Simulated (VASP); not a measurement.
**FeSe2 (database structure), PBE single-point calculation: VASP's output and the unnamed code's**

POSCAR

```
Fe Se
 1.0000000000000000
     4.7825605408119563    0.0000000000000000    0.0000000000000000
     0.0000000000000000    5.7593480727084927    0.0000000000000000
     0.0000000000000000    0.0000000000000000    3.5829415380278684
 Fe  Se
   2   4
Cartesian
  0.0000000000000000  0.0000000000000000  0.0000000000000000
  2.3912802704059781  2.8796740363542459  1.7914707690139342
  1.0205971456013905  2.1294324274037102  0.0000000000000000
  3.7619633952105667  3.6299156453047829  0.0000000000000000
  3.4118774160073686  0.7502416089505365  1.7914707690139342
  1.3706831248045883  5.0091064637579565  1.7914707690139342
```

VASP ran with the recommended PBE PAW datasets (40 valence electrons in the cell).

From OUTCAR

```
k-points           NKPTS =     60   k-points in BZ     NKDIM =     60   number of bands    NBANDS=     29

   NELECT =      40.0000    total number of electrons

   dimension x,y,z NGX =    36 NGY =   48 NGZ =   28
   dimension x,y,z NGXF=    72 NGYF=   96 NGZF=   56

  energy-cutoff  :      520.00
  volume of cell :       98.69
      direct lattice vectors                 reciprocal lattice vectors
     4.782560541  0.000000000  0.000000000     0.209093014  0.000000000  0.000000000
     0.000000000  5.759348073  0.000000000     0.000000000  0.173630763  0.000000000
     0.000000000  0.000000000  3.582941538     0.000000000  0.000000000  0.279100284

 k-points in reciprocal lattice and weights: KPOINTS created by Atomic Simulation Env
   0.00000000  0.00000000  0.00000000       0.005
   0.16666667  0.00000000  0.00000000       0.010
   0.33333333  0.00000000  0.00000000       0.010
   0.50000000  0.00000000  0.00000000       0.005
   0.00000000  0.25000000  0.00000000       0.010
   0.16666667  0.25000000  0.00000000       0.021
   0.33333333  0.25000000  0.00000000       0.021
   0.50000000  0.25000000  0.00000000       0.010
   ...

 E-fermi :   6.3689

 k-point     1 :       0.0000    0.0000    0.0000
  band No.  band energies     occupation
      1     -10.0288      2.00000
      2      -7.7992      2.00000
      3      -6.6792      2.00000
      4      -6.1184      2.00000
      5      -0.9324      2.00000
      6       0.3398      2.00000
      7       1.3926      2.00000
      8       1.5364      2.00000
      9       2.5583      2.00000
     10       2.7380      2.00000
     11       2.8615      2.00000
     12       3.0333      2.00000
     13       3.1301      2.00000
     14       4.9024      2.00000
     15       5.1394      2.00000
     16       5.2984      2.00000
     17       5.3353      2.00000
     18       5.3430      2.00000
     19       5.3623      2.00000
     20       5.7213      2.00000
     21       7.0359      0.00000
     22       7.3726      0.00000
     23       8.7967      0.00000
     24       8.9290      0.00000
     25       9.2376      0.00000
     26       9.4266      0.00000
     27      11.0812      0.00000
     28      11.4022      0.00000
     29      13.0399      0.00000

 k-point     2 :       0.1667    0.0000    0.0000
  band No.  band energies     occupation
      1      -9.8790      2.00000
      2      -7.7859      2.00000
      3      -6.6959      2.00000
      4      -6.5131      2.00000
      5      -0.2586      2.00000
      6      -0.0024      2.00000
      7       0.2049      2.00000
      8       2.3925      2.00000
      9       2.4481      2.00000
     10       2.8917      2.00000
     11       3.1935      2.00000
     12       3.3042      2.00000
     13       3.3358      2.00000
     14       5.0502      2.00000
     15       5.0565      2.00000
     16       5.2219      2.00000
     17       5.2388      2.00000
     18       5.3596      2.00000
     19       5.5949      2.00000
     20       5.7875      2.00000
     21       7.1459      0.00000
     22       7.5698      0.00000
     23       8.1973      0.00000
     24       8.7121      0.00000
     25       8.8146      0.00000
     26       9.4033      0.00000
     27      11.0432      0.00000
     28      11.6941      0.00000
     29      12.1065      0.00000

 k-point     3 :       0.3333    0.0000    0.0000
  band No.  band energies     occupation
      1      -9.4407      2.00000
      2      -8.0319      2.00000
      3      -6.9905      2.00000
      4      -6.7718      2.00000
      5      -0.6202      2.00000
      6      -0.5749      2.00000
      7       1.2721      2.00000
      8       2.3044      2.00000
      9       2.6125      2.00000
     10       2.7741      2.00000
     11       3.3890      2.00000
     12       3.7416      2.00000
     13       4.4882      2.00000
     14       4.6986      2.00000
     15       4.7389      2.00000
     16       5.2953      2.00000
     17       5.4137      2.00000
     18       5.4240      2.00000
     19       5.5396      2.00000
     20       6.2003      1.99956
     21       7.4959      0.00000
     22       7.5146      0.00000
     23       7.9535      0.00000
     24       7.9627      0.00000
     25       8.4730      0.00000
     26       9.2574      0.00000
     27      11.1195      0.00000
     28      11.3290      0.00000
     29      12.1672      0.00000

 ...

  Total        1.1414284      1.0632408      0.7418010     -0.0000000      0.0000000      0.0000000
  in kB       18.5304393     17.2611096     12.0427168     -0.0000000      0.0000000      0.0000000
  external PRESSURE =      15.9447552 kB  Pullay stress =       0.0000000 kB

 POSITION                                       TOTAL-FORCE (eV/Angst)
 -----------------------------------------------------------------------------------
      0.00000      0.00000      0.00000         0.000000     -0.000000      0.000000
      2.39128      2.87967      1.79147         0.000000     -0.000000      0.000000
      1.02060      2.12943      0.00000         0.234711     -0.131339     -0.000000
      3.76196      3.62992      0.00000        -0.234711      0.131339      0.000000
      3.41188      0.75024      1.79147         0.234711      0.131339     -0.000000
      1.37068      5.00911      1.79147        -0.234711     -0.131339      0.000000
 -----------------------------------------------------------------------------------
    total drift:                                0.000000      0.000000      0.000000

  FREE ENERGIE OF THE ION-ELECTRON SYSTEM (eV)
  ---------------------------------------------------
  free  energy   TOTEN  =       -32.6393438531 eV

  energy  without entropy=      -32.6393421148  energy(sigma->0) =      -32.63934298
```

The two codes use different PAW datasets and cutoffs. VASP's cell holds 40 valence electrons and the unnamed code's 96. The unnamed code's stress includes a Pulay correction; VASP's doesn't.

**Question.** What does the unnamed code give for the same cell and level of theory?

**Answer.** gap between bands v and c 0.34 eV; least direct gap 0.86 eV; pressure 1.4 GPa; largest force 0.29 eV/Å.

The unnamed code printed

```
SCF 1 converged in 7 iterations: F = -30839.410108 eV  dr2 = 2.73e-8
  greatest PAW one-centre occupation: 1.000 electrons in one spin orbital (limit 2), on the Fe atom at site 1 (counted from 0), in its partial waves of l = 0
NSCF: frozen V_eff on 10 k-points
SCF converged after 7 iterations
Free energy (F): -30839.410108 eV
Harris-Foulkes:  -30839.410108 eV  (|F-HF|=9.66e-9)
Internal energy: -30839.410107 eV  (E = F + TS)
E sigma→0 (E₀):  -30839.410107 eV
Entropy (-TS):   -0.000001 eV (-0.000 meV/atom)
Fermi energy:    13.953584 eV
--- Per-component energies (eV) ---
  E_band       = -1798.905049
  E_kinetic    = 1187.511956
  E_local      = -13315.391369  (includes V_loc(G=0)·N_el)
  E_nonlocal   = -1945.207035
  E_hartree    = 6351.024414
  E_xc         = -656.372545
  E_vxc        = -701.974287  (∫ρ·V_xc dr)
  E_paw        = -10379.833701  (= ΣΔE_a)
  E_vpaw       = 274.112552  (= ΣTr[D̂ρ^β])
  E_aug_tail   = -0.000564  (compensation charges beyond the density's cutoff)
  E_ewald      = -12081.141262
  E_smearing   = -0.000001  (= −TS)
  E_closure    = -0.000000  (closes the sum)
  Σ components = -30839.410108   (vs F -30839.410108, Δ=0.00e0)
--- Forces (eV/Å), atoms counted from 1 ---
  atom   1  Fe     0.00000000    -0.00000000     0.00000000
  atom   2  Fe     0.00000000     0.00000000     0.00000000
  atom   3  Se     0.25202643    -0.13782704    -0.00000000
  atom   4  Se    -0.25202643     0.13782704     0.00000000
  atom   5  Se     0.25202643     0.13782704    -0.00000000
  atom   6  Se    -0.25202643    -0.13782704     0.00000000
  max |Σ_I F_I| component: 1.11e-16 eV/Å
--- Stress (GPa, compression-positive) ---
        1.658257       0.000000      -0.000000
        0.000000       1.479203       0.000000
       -0.000000       0.000000       0.968815
  P = ⅓ Tr σ = 1.3688 GPa (13.688 kbar)
--- Band table (eV; the first three rows and the last of 60) ---
  k-point 0: bands = ["-72.7918", "-72.7918", "-38.9851", "-38.9845", "-38.8731", "-38.8728", "-38.8287", "-38.8280", "-34.7644", "-34.7633", "-34.7232", "-34.7219", "-34.7217", "-34.7194", "-34.7116", "-34.7103", "-34.7017", "-34.6985", "-34.6896", "-34.6885", "-34.6046", "-34.6046", "-34.6032", "-34.6031", "-34.6011", "-34.6002", "-34.5986", "-34.5986", "-2.4667", "-0.2313", "0.8876", "1.4472", "6.6288", "7.9009", "8.9583", "9.1002", "10.1223", "10.3074", "10.4281", "10.6006", "10.6922", "12.4767", "12.7239", "12.8818", "12.9029", "12.9214", "12.9486", "13.3123", "14.6379", "14.9330", "16.3541", "16.5270", "16.8340"]
  k-point 1: bands = ["-72.7918", "-72.7918", "-38.9850", "-38.9845", "-38.8731", "-38.8728", "-38.8293", "-38.8286", "-34.7642", "-34.7632", "-34.7232", "-34.7219", "-34.7217", "-34.7196", "-34.7115", "-34.7103", "-34.7017", "-34.6987", "-34.6895", "-34.6885", "-34.6044", "-34.6043", "-34.6030", "-34.6030", "-34.6015", "-34.6007", "-34.5985", "-34.5984", "-2.3432", "-0.2275", "0.9468", "1.4686", "6.7872", "7.9140", "8.9616", "9.0058", "9.5542", "10.2419", "10.3053", "10.6975", "10.8247", "11.7395", "12.4928", "12.7271", "12.8343", "12.8691", "13.4273", "13.5061", "14.7113", "14.9706", "15.8972", "16.3182", "16.5475"]
  k-point 2: bands = ["-72.7917", "-72.7917", "-38.9849", "-38.9844", "-38.8731", "-38.8729", "-38.8306", "-38.8301", "-34.7638", "-34.7631", "-34.7231", "-34.7221", "-34.7216", "-34.7200", "-34.7112", "-34.7102", "-34.7017", "-34.6994", "-34.6892", "-34.6884", "-34.6038", "-34.6036", "-34.6028", "-34.6027", "-34.6025", "-34.6019", "-34.5983", "-34.5982", "-1.9918", "-0.2698", "1.1040", "1.5127", "7.2357", "7.7214", "8.7423", "9.0024", "9.0729", "9.8162", "9.9718", "10.5743", "10.7195", "11.2696", "12.2887", "12.4953", "12.7714", "12.8987", "13.5183", "13.5993", "14.8643", "14.9343", "15.0238", "15.9106", "16.0314"]
  k-point 59: bands = ["-72.7916", "-72.7916", "-38.9845", "-38.9845", "-38.8730", "-38.8730", "-38.8323", "-38.8323", "-34.7631", "-34.7631", "-34.7227", "-34.7227", "-34.7221", "-34.7221", "-34.7092", "-34.7092", "-34.7004", "-34.7004", "-34.6893", "-34.6893", "-34.6048", "-34.6048", "-34.6013", "-34.6013", "-34.6012", "-34.6012", "-34.5993", "-34.5993", "-0.3951", "-0.3951", "0.7920", "0.7920", "7.0769", "7.0769", "7.1230", "7.1230", "10.3479", "10.3479", "10.8164", "10.8164", "11.3762", "11.3762", "12.3573", "12.3573", "13.1778", "13.1778", "13.2617", "13.2617", "14.8887", "14.8887", "15.5076", "15.5076", "15.8181"]
```

Timing: the PBE single point behind this (6 atoms in its input) took 2.2 min of wall time on one MPI rank of Intel Xeon Platinum 8488C. The command was `mpirun -np 1 vasp_std`. The host was shared with other jobs, which can slow a run.
